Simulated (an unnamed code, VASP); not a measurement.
# CaF2 (Fluorite) in two plane-wave programs, part 3 of 3

One calculation is typed for both programs; each brings its own data sets and cutoff. How far apart do they land? The cell is taken from a series of VASP runs on this material, whose earlier steps may have relaxed, scaled or displaced it; both programs get it as it stands.

VASP 6.6.1 and the unnamed code.

So far: The starting structure; the unnamed code: zone-centre phonons, PBE; VASP: zone-centre phonons, PBE.

## (4) Side by side

Known differences besides the potentials themselves: the cutoff is 420 eV in the unnamed code and 520 eV in VASP; VASP leaves aspherical gradient terms in its spheres out (LASPH is not set), the unnamed code keeps them. Total energies have different zeros and are not compared.

Compared:

```
                                     quantity  unnamed  VASP  difference
                                        ε∞ xx    2.26   2.25     +0.43 %
                                        ε∞ yy    2.26   2.25     +0.43 %
                                        ε∞ zz    2.26   2.25     +0.43 %
Born charge of Ca1 (mean of the diagonal) (e)    2.36   2.36        0.00
 Born charge of F2 (mean of the diagonal) (e)   -1.18  -1.18        0.00
                   optical mode 1 to 3 (cm⁻¹)   227.2  234.4     -3.04 %
                   optical mode 4 to 6 (cm⁻¹)   305.0  307.5     -0.80 %
```

Modes are paired by rising frequency and degeneracy, not by their patterns, so a pair may still set unlike modes beside each other.

## (5) the unnamed code: relaxation of cell and atoms, r2SCAN with rVV10

The relaxed volume is the usual yardstick between codes: its relative difference is about their pressure difference at one cell divided by the bulk modulus. The cell compared in this pair holds 40.74 Å³, against 41.91 Å³ for the pair before.

The cell is taken from a series of VASP runs on this material, whose earlier steps may have relaxed, scaled or displaced it; both programs get it as it stands.

input.yaml

```yaml
crystal:
  lattice:
    - [0.0, 2.731, 2.731]
    - [2.731, 0.0, 2.731]
    - [2.731, 2.731, 0.0]
  atoms:
    - { symbol: Ca, position: [0.0, 0.0, 0.0] }
    - { symbol: F, position: [0.75, 0.75, 0.75] }
    - { symbol: F, position: [0.25, 0.25, 0.25] }
hamiltonian:
  xc: r2scan
  pseudopotentials: { kind: paw }
  dispersion: rvv10
kpoints:
  mp_grid: { grid: [10, 10, 10] }
scf:
  occupations: { method: gaussian, width: 0.03 }
relax:
  f_tol: 0.01
  max_steps: 60
  cell: { stress_tol: 0.05 }
output:
  forces: true
  stress: true
```

The run is started by

```console
> dft run input.yaml --threads 4 --pin off --max-ram 9216MiB --backend cpu --events-out ev --progress --plain --runs-dir out
```

Numbers of over 12 decimals in the logs are rounded to 6 here.

Output:

```text
[...]
Crystal: 3 atoms, lattice volume = 40.738 Å³
Basis set: ecut = 500 eV, 1037 PW (Γ), exchange–correlation on 128×128×128 points (64 copies of the dense FFT grid, shifted against one another)
Bands: 16, of which v1, the nominal top of the filled ones, is band 12 counted from 1 (11 counted from 0)
Symmetry: 48 space group operations
[...]
k-points: 47 of 1000
[...]
F+E_penalty+E_count = -3446.72963380 eV   max|allowed force component| = 1.966e-17 eV/Å   (the final SCF, on the basis selected at the relaxed cell)
  cell:  # Å, volume = 39.7355 Å³
    - [0, 2.708421, 2.708421]
    - [2.708421, 0, 2.708421]
    - [2.708421, 2.708421, 0]
  atoms:
    - { symbol: Ca, position: [0, 0, 0] }
    - { symbol: F, position: [0.750000, 0.750000, 0.750000] }
    - { symbol: F, position: [0.25, 0.25, 0.25] }
[key lines of the parts left out:]
SCF converged after 5 iterations
Free energy (F): -3446.729634 eV
Fermi energy:    6.964210 eV
P = ⅓ Tr σ = 0.0341 GPa (0.341 kbar)
```

Elapsed: 5.3 s, on 4 threads of Arm Neoverse V2, shared host; peak memory 0.49 GiB; 19 s of CPU time.

## (6) VASP: relaxation of cell and atoms, r2SCAN with rVV10

The same cell, functional, mesh and smearing now go to VASP, with its own data sets and cutoff.

INCAR

```
SYSTEM = CaF2
PREC = Accurate
ENCUT = 520
EDIFF = 1E-07
NELM = 100
ISMEAR = 0
SIGMA = 0.03
LREAL = .FALSE.
ALGO = Normal
METAGGA = R2SCAN
LUSE_VDW = .TRUE.
IVDW_NL = 2
BPARAM = 11.95
CPARAM = 0.0093
LASPH = .TRUE.
NBANDS = 18
LORBIT = 11
LWAVE = .FALSE.
LCHARG = .FALSE.
KPAR = 4
IBRION = 2
NSW = 50
ISIF = 3
EDIFFG = -0.002
```

POSCAR

```
CaF2
1.0
    0.0000000000      2.7310000000      2.7310000000
    2.7310000000      0.0000000000      2.7310000000
    2.7310000000      2.7310000000      0.0000000000
Ca F
1 2
Direct
    0.0000000000      0.0000000000      0.0000000000
    0.7500000000      0.7500000000      0.7500000000
    0.2500000000      0.2500000000      0.2500000000
```

KPOINTS

```
Automatic mesh
0
Gamma
10 10 10
0 0 0
```

Potentials, in the order of the species: Ca_sv and F (PBE family, release 64).

The run is started by

```console
> mpirun -np 4 vasp_std
```

Output:

```text
[banner, memory and clock lines left out]
running    4 mpi-ranks, on    1 nodes
[...]
|                                                                             |
|               ----> ADVICE to this user running VASP <----                  |
|                                                                             |
|     You have switched on vdW-DFT.                                           |
|     This routine was written and supplied by Jiri Klimes. We recommend      |
|     that you carefully read and cite the following publications:            |
|       J. Klimes, D.R. Bowler, A. Michelides                                 |
|          J. Phys.: Cond Matt. 22 022201 (2010)                              |
|       J. Klimes, D.R. Bowler, A. Michelides                                 |
|          Phys. Rev. B. 83, 195131 (2011)                                    |
|     and references therein.                                                 |
|                                                                             |

[...]
Total rVV10 correction in eV:      0.7536434    24.0018664
Total rVV10 correction in eV:      0.7536434    24.0018664
Total rVV10 correction in eV:      0.7536434    24.0018664
Total rVV10 correction in eV:      0.7536434    24.0018664
DAV:   2    -0.251939563904E+02   -0.36189E-08   -0.23394E-09   846   0.395E-04
Total rVV10 correction in eV:      0.7536429    24.0018664
Total rVV10 correction in eV:      0.7536429    24.0018664
Total rVV10 correction in eV:      0.7536429    24.0018664
Total rVV10 correction in eV:      0.7536429    24.0018664
Total rVV10 correction in eV:      0.7536432    24.0018664
Total rVV10 correction in eV:      0.7536432    24.0018664
Total rVV10 correction in eV:      0.7536432    24.0018664
Total rVV10 correction in eV:      0.7536432    24.0018664
  10 F= -.25193956E+02 E0= -.25193956E+02  d E =-.222358E-07
[... from here on, the cycles between the ionic steps are left out ...]
  11 F= -.25193956E+02 E0= -.25193956E+02  d E =-.559867E-07
  12 F= -.25193956E+02 E0= -.25193956E+02  d E =-.105792E-06
  13 F= -.25193957E+02 E0= -.25193957E+02  d E =-.199117E-06
  14 F= -.25193957E+02 E0= -.25193957E+02  d E =-.325050E-06
  15 F= -.25193957E+02 E0= -.25193957E+02  d E =-.557934E-06
[...]
reached required accuracy - stopping structural energy minimisation
```

From OUTCAR (step 6):

```text
  Total       -0.0035491     -0.0035491     -0.0035491      0.0000000      0.0000000      0.0000000
  in kB       -0.1419963     -0.1419963     -0.1419963      0.0000000      0.0000000      0.0000000
  external PRESSURE =      -0.1419963 kB  Pullay stress =       0.0000000 kB

 POSITION                                       TOTAL-FORCE (eV/Angst)
 -----------------------------------------------------------------------------------
      2.71544     -0.00000      2.71544         0.000000      0.000000     -0.000000
      4.07316      4.07316      4.07316         0.000000      0.000000      0.000000
      1.35772      1.35772      1.35772        -0.000000     -0.000000     -0.000000
 -----------------------------------------------------------------------------------
    total drift:                                0.000000     -0.000000      0.000000

  FREE ENERGIE OF THE ION-ELECTRON SYSTEM (eV)
  ---------------------------------------------------
  free  energy   TOTEN  =       -25.1939569261 eV

  energy  without entropy=      -25.1939569261  energy(sigma->0) =      -25.19395693

 reached required accuracy - stopping structural energy minimisation

[... 1 part as in an earlier step ...]

[... 2 further parts left out ...]
[key lines of the parts left out:]
E-fermi :  -1.3102
```

## (7) Comparison

What differs besides the data sets and the points named for the pairs above, as far as they apply: VASP keeps PBE cores, the unnamed code makes them for the functional; both relaxations stop at a tolerance, which leaves soft axes loose, and VASP keeps its plane-wave basis; the cutoff is 500 eV in the unnamed code and 520 eV in VASP; the unnamed code adds a Pulay correction to the stress that steers its cell, VASP none. Total energies have different zeros and are not compared.

The two programs side by side:

```
                                         quantity  unnamed  VASP  difference
                                      volume (Å³)   39.74  40.05     -0.77 %
edge a after relaxation, in the typed setting (Å)   3.830  3.840     -0.26 %
```

The walks stopped with 0.03 GPa left in the unnamed code and -0.01 GPa in VASP; each walk ends within a tolerance, so the volume difference is uncertain by about these residues over the bulk modulus, most in soft cells.

## (8) Results

```yaml
r_m_s_difference_of_the_optical_zone_centre_modes_each_program_s_sorted_by_frequency_zone_centre_phonons_pbe: 5.3 cm⁻¹
difference_in_optical_mode_1_to_3_zone_centre_phonons_pbe: -3.0 %
difference_in_volume_relaxation_of_cell_and_atoms_r2scan_with_rvv10: -0.77 %
```

In words: The difference in volume is -0.77 % (relaxation of cell and atoms, r2SCAN with rVV10), within the 1.2 % picked in this series as the mark of a large difference, as far as the stopping tolerances let one tell. Among the rows given in per cent, the largest difference of the zone-centre phonons, PBE pair is in optical mode 1 to 3, -3.0 %. How closely two codes agree says nothing of how well the functional describes the real material.

[Lines on the potential files, build, host, timing and source positions are cut from VASP's logs without a mark.]

[Logs are printed without paths, hosts, clocks, repeated set-up lines and the standing remarks that a program may print on its own settings, such as how far it seeks lower states.]

[Hosts, paths, dates, database ids (printed as entryN), source tags and the programs' standing remarks are cut or masked in the printed files.]
